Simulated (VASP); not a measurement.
# SiTe2 (P-3m1) in VASP: single point with PBEsol

Aim: the single point of SiTe2 with PBEsol.

Program: VASP 6.6.1. These are calculated values, not measurements. Logs are shortened: lines on timing, memory, paths and dates and some standing lists are left out, and cuts for length are marked.

## 1. The cell of the first run

Symmetry: P-3m1, No. 164, trigonal system. Conventional cell: a = 3.800 Å, b = 3.800 Å, c = 7.079 Å, α = 90.00°, β = 90.00°, γ = 120.00°. Within 3.6 Å of Si (site symmetry -3m) lie 6 Te at 2.72 Å. Te (site symmetry 3m) has 3 Si at 2.72 Å within 3.6 Å.

## 2. Single point, PBEsol

INCAR reads:

```
SYSTEM = SiTe2
  PREC = Accurate
  ENCUT = 500
  EDIFF = 1E-6
  ISMEAR = -1
  SIGMA = 0.01
  LREAL = .FALSE.
  LASPH = .TRUE.
  NELM = 120
  ALGO = Normal
  ISIF = 2
  LWAVE = .FALSE.
  LCHARG = .FALSE.
  GGA = PS
  NBANDS = 15
  GGA_COMPAT = .FALSE.
```

KPOINTS reads:

```
Automatic mesh
0
G
  6 6 2
  0 0 0
```

POSCAR reads:

```
SiTe2
1.0
    3.8004700000      0.0000000000      0.0000000000
   -1.9002400000      3.2913000000      0.0000000000
    0.0000000000      0.0000000000      7.0790900000
Si Te
1 2
Direct
    0.0000000000      0.0000000000      0.0000000000
    0.3333333333      0.6666666667      0.7734100000
    0.6666666667      0.3333333333      0.2265900000
```

Potentials or basis: VASP PAW PBE potentials, release 64 (Si, Te).

Started as:

```
cat potpaw_PBE.64/Si/POTCAR potpaw_PBE.64/Te/POTCAR > POTCAR
mpirun -np 1 vasp_std > vasp.out
```

OUTCAR:

```text
SYSTEM = SiTe2
   PREC = Accurate
   ENCUT = 500
   EDIFF = 1E-6
   ISMEAR = -1
   LREAL = .FALSE.
   LASPH = .TRUE.
   NELM = 120
   ISIF = 2
   GGA = PS

 ion  position               nearest neighbor table
   1  0.000  0.000  0.000-   2 2.72   3 2.72   3 2.72   2 2.72   2 2.72   3 2.72
   2  0.333  0.667  0.773-   1 2.72   1 2.72   1 2.72
   3  0.667  0.333  0.227-   1 2.72   1 2.72   1 2.72

  LATTYP: Found a hexagonal cell.
 ALAT       =     3.8004700000
 C/A-ratio  =     1.8626880360

  Lattice vectors:

 A1 = (   3.8004700000,   0.0000000000,   0.0000000000)
 A2 = (  -1.9002400000,   3.2913000000,   0.0000000000)
 A3 = (   0.0000000000,   0.0000000000,   7.0790900000)

Analysis of symmetry for initial positions (statically):
=====================================================================
 Subroutine PRICEL returns:
 Original cell was already a primitive cell.

 Routine SETGRP: Setting up the symmetry group for a
 hexagonal supercell.

 Subroutine GETGRP returns: Found 12 space group operations
 (whereof 12 operations were pure point group operations)
 out of a pool of 24 trial point group operations.

The static configuration has the point symmetry D_3d.

Analysis of symmetry for dynamics (positions and initial velocities):
=====================================================================
 Subroutine PRICEL returns:
 Original cell was already a primitive cell.

 Routine SETGRP: Setting up the symmetry group for a
 hexagonal supercell.

 Subroutine GETGRP returns: Found 12 space group operations
 (whereof 12 operations were pure point group operations)
 out of a pool of 24 trial point group operations.

The dynamic configuration has the point symmetry D_3d.

 Subroutine INISYM returns: Found 12 space group operations
 (whereof 12 operations are pure point group operations),
 and found     1 'primitive' translations

----------------------------------------------------------------------------------------

                                     Primitive cell

  volume of cell :      88.5487

  direct lattice vectors                    reciprocal lattice vectors
     3.800470000  0.000000000  0.000000000     0.263125350  0.151916056  0.000000000
    -1.900240000  3.291300000  0.000000000     0.000000000  0.303831313  0.000000000
     0.000000000  0.000000000  7.079090000     0.000000000  0.000000000  0.141261094

  length of vectors
     3.800470000  3.800469411  7.079090000     0.303831266  0.303831313  0.141261094

  position of ions in fractional coordinates (direct lattice)
     0.000000000  0.000000000  0.000000000
     0.333333333  0.666666667  0.773410000
     0.666666667  0.333333333  0.226590000

  ion indices of the primitive-cell ions
   primitive index   ion index
                 1           1
                 2           2
                 3           3

----------------------------------------------------------------------------------------

 KPOINTS: Automatic mesh

Automatic generation of k-mesh.
 Grid dimensions read from file:
 generate k-points for:    6    6    2

 Generating k-lattice:

  Cartesian coordinates                     Fractional coordinates (reciprocal lattice)
     0.043854225  0.025319343  0.000000000     0.166666667  0.000000000  0.000000000
     0.000000000  0.050638552  0.000000000     0.000000000  0.166666667  0.000000000
     0.000000000  0.000000000  0.070630547     0.000000000  0.000000000  0.500000000

  Length of vectors
     0.050638544  0.050638552  0.070630547

  Shift w.r.t. Gamma in fractional coordinates (k-lattice)
     0.000000000  0.000000000  0.000000000

 Subroutine IBZKPT returns following result:
 ===========================================

 Found     14 irreducible k-points:

 Following reciprocal coordinates:
            Coordinates               Weight
  0.000000  0.000000  0.000000      1.000000
  0.166667 -0.000000  0.000000      6.000000
  0.333333  0.000000  0.000000      6.000000
  0.500000 -0.000000  0.000000      3.000000
  0.166667  0.166667  0.000000      6.000000
  0.333333  0.166667  0.000000     12.000000
  0.333333  0.333333  0.000000      2.000000
  0.000000  0.000000  0.500000      1.000000
  0.166667 -0.000000  0.500000      6.000000
  0.333333  0.000000  0.500000      6.000000
  0.500000 -0.000000  0.500000      3.000000
  0.166667  0.166667  0.500000      6.000000
  0.333333  0.166667  0.500000     12.000000
  0.333333  0.333333  0.500000      2.000000
   k-points           NKPTS =     14   k-points in BZ     NKDIM =     14   number of bands    NBANDS=     15
   number of dos      NEDOS =    301   number of ions     NIONS =      3
   total plane-waves  NPLWV =  42336
   dimension x,y,z NGX =    28 NGY =   28 NGZ =   54
   dimension x,y,z NGXF=    56 NGYF=   56 NGZF=  108
   ions per type =               1   2
   NGX,Y,Z   is equivalent  to a cutoff of  12.25, 12.25, 12.68 a.u.
   NGXF,Y,Z  is equivalent  to a cutoff of  24.50, 24.50, 25.36 a.u.
 SYSTEM =  SiTe2
   PREC   = accura    normal or accurate (medium, high low for compatibility)
   ISTART =      0    job   : 0-new  1-cont  2-samecut
   ICHARG =      2    charge: 1-file 2-atom 10-const
   ISPIN  =      1    spin polarized calculation?
   LNONCOLLINEAR =      F non collinear calculations
   LSORBIT =      F    spin-orbit coupling
   LASPH  =      T    aspherical Exc in radial PAW
   ENCUT  =  500.0 eV  36.75 Ry    6.06 a.u.   6.93  6.93 12.91*2*pi/ulx,y,z
   NELM   =    120;   NELMIN=  2; NELMDL= -5     # of ELM steps
   EDIFF  = 0.1E-05   stopping-criterion for ELM
   LREAL  =      F    real-space projection
   EDIFFG = 0.1E-04   stopping-criterion for IOM
   NSW    =      0    number of steps for IOM
   IBRION =     -1    ionic relax: 0-MD 1-quasi-New 2-CG
   NFREE  =      0    steps in history (QN), initial steepest desc. (CG)
   ISIF   =      2    stress and relaxation
   ISYM   =      2    0-nonsym 1-usesym 2-fastsym
   POTIM  = 0.5000    time-step for ionic-motion
   TEBEG  =    0.0;   TEEND  =   0.0 temperature during run
   PSTRESS=    0.0 pullay stress
   NELECT =      16.0000    total number of electrons
   NUPDOWN=      -1.0000    fix difference up-down
   EMIN   =  10.00;   EMAX   =-10.00  energy-range for DOS
   EFERMI =   0.00;   METHOD = LEGACY
   ISMEAR =    -1;   SIGMA  =   0.01  broadening in eV -4-tet -1-fermi 0-gaus
   EFERMI_NEDOS =   21; number of points for ismear=-14 and -15
   IALGO  =     38    algorithm
   IMIX   =      4    mixing-type and parameters
     AMIX     =   0.40;   BMIX     =  1.00
     AMIX_MAG =   1.60;   BMIX_MAG =  1.00
  volume/ion in A,a.u.               =      29.52       199.19
  Fermi-wavevector in a.u.,A,eV,Ry     =   0.925523  1.748986 11.654664  0.856594
  Thomas-Fermi vector in A             =   2.051387
   LORBIT       =      0    0 simple, 1 ext, 2 COOP (PROOUT), +10 PAW based schemes
   GGA     = PS    functional components
   LHFCALC =     F    Hartree Fock is set to
   AEXX    =    0.0000 exact exchange contribution
   IVDW    =     0    specifies the selected vdW correction
   LEPSILON=     F    determine dielectric tensor
   LRPA    =     F    only Hartree local field effects (RPA)
 non-spin polarized calculation
  energy-cutoff  :      500.00
  volume of cell :       88.55
 maximum number of plane-waves:      2265
 NGX is ok and might be reduce to    28
   NGX = 13   NGY = 13   NGZ = 25

 number of electron      16.0000002 magnetization

 Free energy of the ion-electron system (eV)
  ---------------------------------------------------
  ext. energy  EPLUGINS =         0.00000000
  ---------------------------------------------------
  free energy    TOTEN  =       -12.70396279 eV

  energy without entropy =      -12.70214783  energy(sigma->0) =      -12.70305531

 E-fermi :   5.4955     XC(G=0):  -9.1516

 val. band max:        5.4835886995   @ k =   0.3333   0.0000   0.5000
 cond. band min:       5.5073397472   @ k =   0.1667  -0.0000   0.5000
 fundamental gap:      0.0237510477
 Fermi energy:         5.4954601582

 k-point     1 :       0.0000    0.0000    0.0000
  band No.  band energies     occupation
      1      -8.0316      2.00000
      2      -6.0698      2.00000
      3      -0.9583      2.00000
      4       4.4593      2.00000
      5       4.7786      2.00000
      6       4.7786      2.00000
      7       5.3209      2.00000
      8       5.3209      2.00000
      9       6.3147      0.00000
     10       8.4571      0.00000
     11       8.7156      0.00000
     12       8.7156      0.00000
     13      10.2346      0.00000
     14      12.0308      0.00000
     15      12.0308      0.00000

 k-point     2 :       0.1667   -0.0000    0.0000
  band No.  band energies     occupation
      1      -7.6986      2.00000
      2      -5.8336      2.00000
      3      -0.8436      2.00000
      4       2.3728      2.00000
      5       3.7411      2.00000
      6       3.8061      2.00000
      7       4.6303      2.00000
      8       5.5906      0.00015
      9       7.0958      0.00000
     10       8.3696      0.00000
     11       9.0899      0.00000
     12       9.7667      0.00000
     13      10.6170      0.00000
     14      11.3223      0.00000
     15      12.6998      0.00000
[... 185 lines left out ...]
      3      -2.2094      2.00000
      4       0.3192      2.00000
      5       1.5278      2.00000
      6       2.3135      2.00000
      7       3.9302      2.00000
      8       4.5086      2.00000
      9       6.2074      0.00000
     10       8.4888      0.00000
     11       9.2339      0.00000
     12      10.0160      0.00000
     13      10.3707      0.00000
     14      12.0711      0.00000
     15      13.1549      0.00000

 k-point    14 :       0.3333    0.3333    0.5000
  band No.  band energies     occupation
      1      -5.2096      2.00000
      2      -5.2096      2.00000
      3      -2.7223      2.00000
      4       0.7936      2.00000
      5       0.7936      2.00000
      6       1.0436      2.00000
      7       4.3689      2.00000
      8       4.3689      2.00000
      9       6.4423      0.00000
     10       8.8384      0.00000
     11       8.8384      0.00000
     12       9.3656      0.00000
     13      12.4397      0.00000
     14      12.4397      0.00000
     15      13.0152      0.00000

------------------------ aborting loop because EDIFF is reached ----------------------------------------

  FORCE on cell =-STRESS in cart. coord.  units (eV):
  Direction    XX          YY          ZZ          XY          YZ          ZX
  --------------------------------------------------------------------------------------
  -------------------------------------------------------------------------------------
  Total       -1.1019129     -1.1019106     -0.0518482      0.0000017      0.0000000     -0.0000000
  in kB      -19.9377274    -19.9376842     -0.9381282      0.0000303      0.0000000     -0.0000000
  external PRESSURE =     -13.6045133 kB  Pullay stress =       0.0000000 kB

 VOLUME and BASIS-vectors are now :
 -----------------------------------------------------------------------------
  energy-cutoff  :      500.00
  volume of cell :       88.55
      direct lattice vectors                 reciprocal lattice vectors
     3.800470000  0.000000000  0.000000000     0.263125350  0.151916056  0.000000000
    -1.900240000  3.291300000  0.000000000     0.000000000  0.303831313  0.000000000
     0.000000000  0.000000000  7.079090000     0.000000000  0.000000000  0.141261094

 POSITION                                       TOTAL-FORCE (eV/Angst)
 -----------------------------------------------------------------------------------
      0.00000      0.00000      0.00000         0.000000      0.000000      0.000000
     -0.00000      2.19420      5.47504         0.000000      0.000000     -0.094537
      1.90023      1.09710      1.60405        -0.000000     -0.000000      0.094537
 -----------------------------------------------------------------------------------
    total drift:                                0.000000     -0.000000     -0.000000

  FREE ENERGIE OF THE ION-ELECTRON SYSTEM (eV)
  ---------------------------------------------------
  free  energy   TOTEN  =       -12.7039627935 eV

  energy  without entropy=      -12.7021478320  energy(sigma->0) =      -12.70305531
```

It took 18 s on 1 thread of Intel Xeon Platinum 8259CL at 2.50GHz (Skylake/Cascade Lake), shared host; peak memory 0.19 GiB.

What came out:

* Free energy: -12.7040 eV
* Pressure: -1.4 GPa
* Largest force: 0.095 eV/Å
* Band gap on the k mesh: zero (bands 8 and 9 overlap by 0.80 eV)

Forces on the atoms (eV/Å):
```
Si   0.000  0.000  0.000
Te   0.000  0.000 -0.095
Te   0.000  0.000  0.095
```

Caveat: the k points lie up to 0.44 Å⁻¹ apart, too coarse for converged energies and pressures of a metal; the PAW data sets were made with another functional, which shifts forces and pressure a little; spin-orbit coupling is left out, which moves the levels of the heavy elements; this functional lacks dispersion, which binds layers or chains, so the pressure and a relaxed spacing across them are unreliable.

The gap in the log of VASP goes by the Fermi energy; the results here count the filled bands.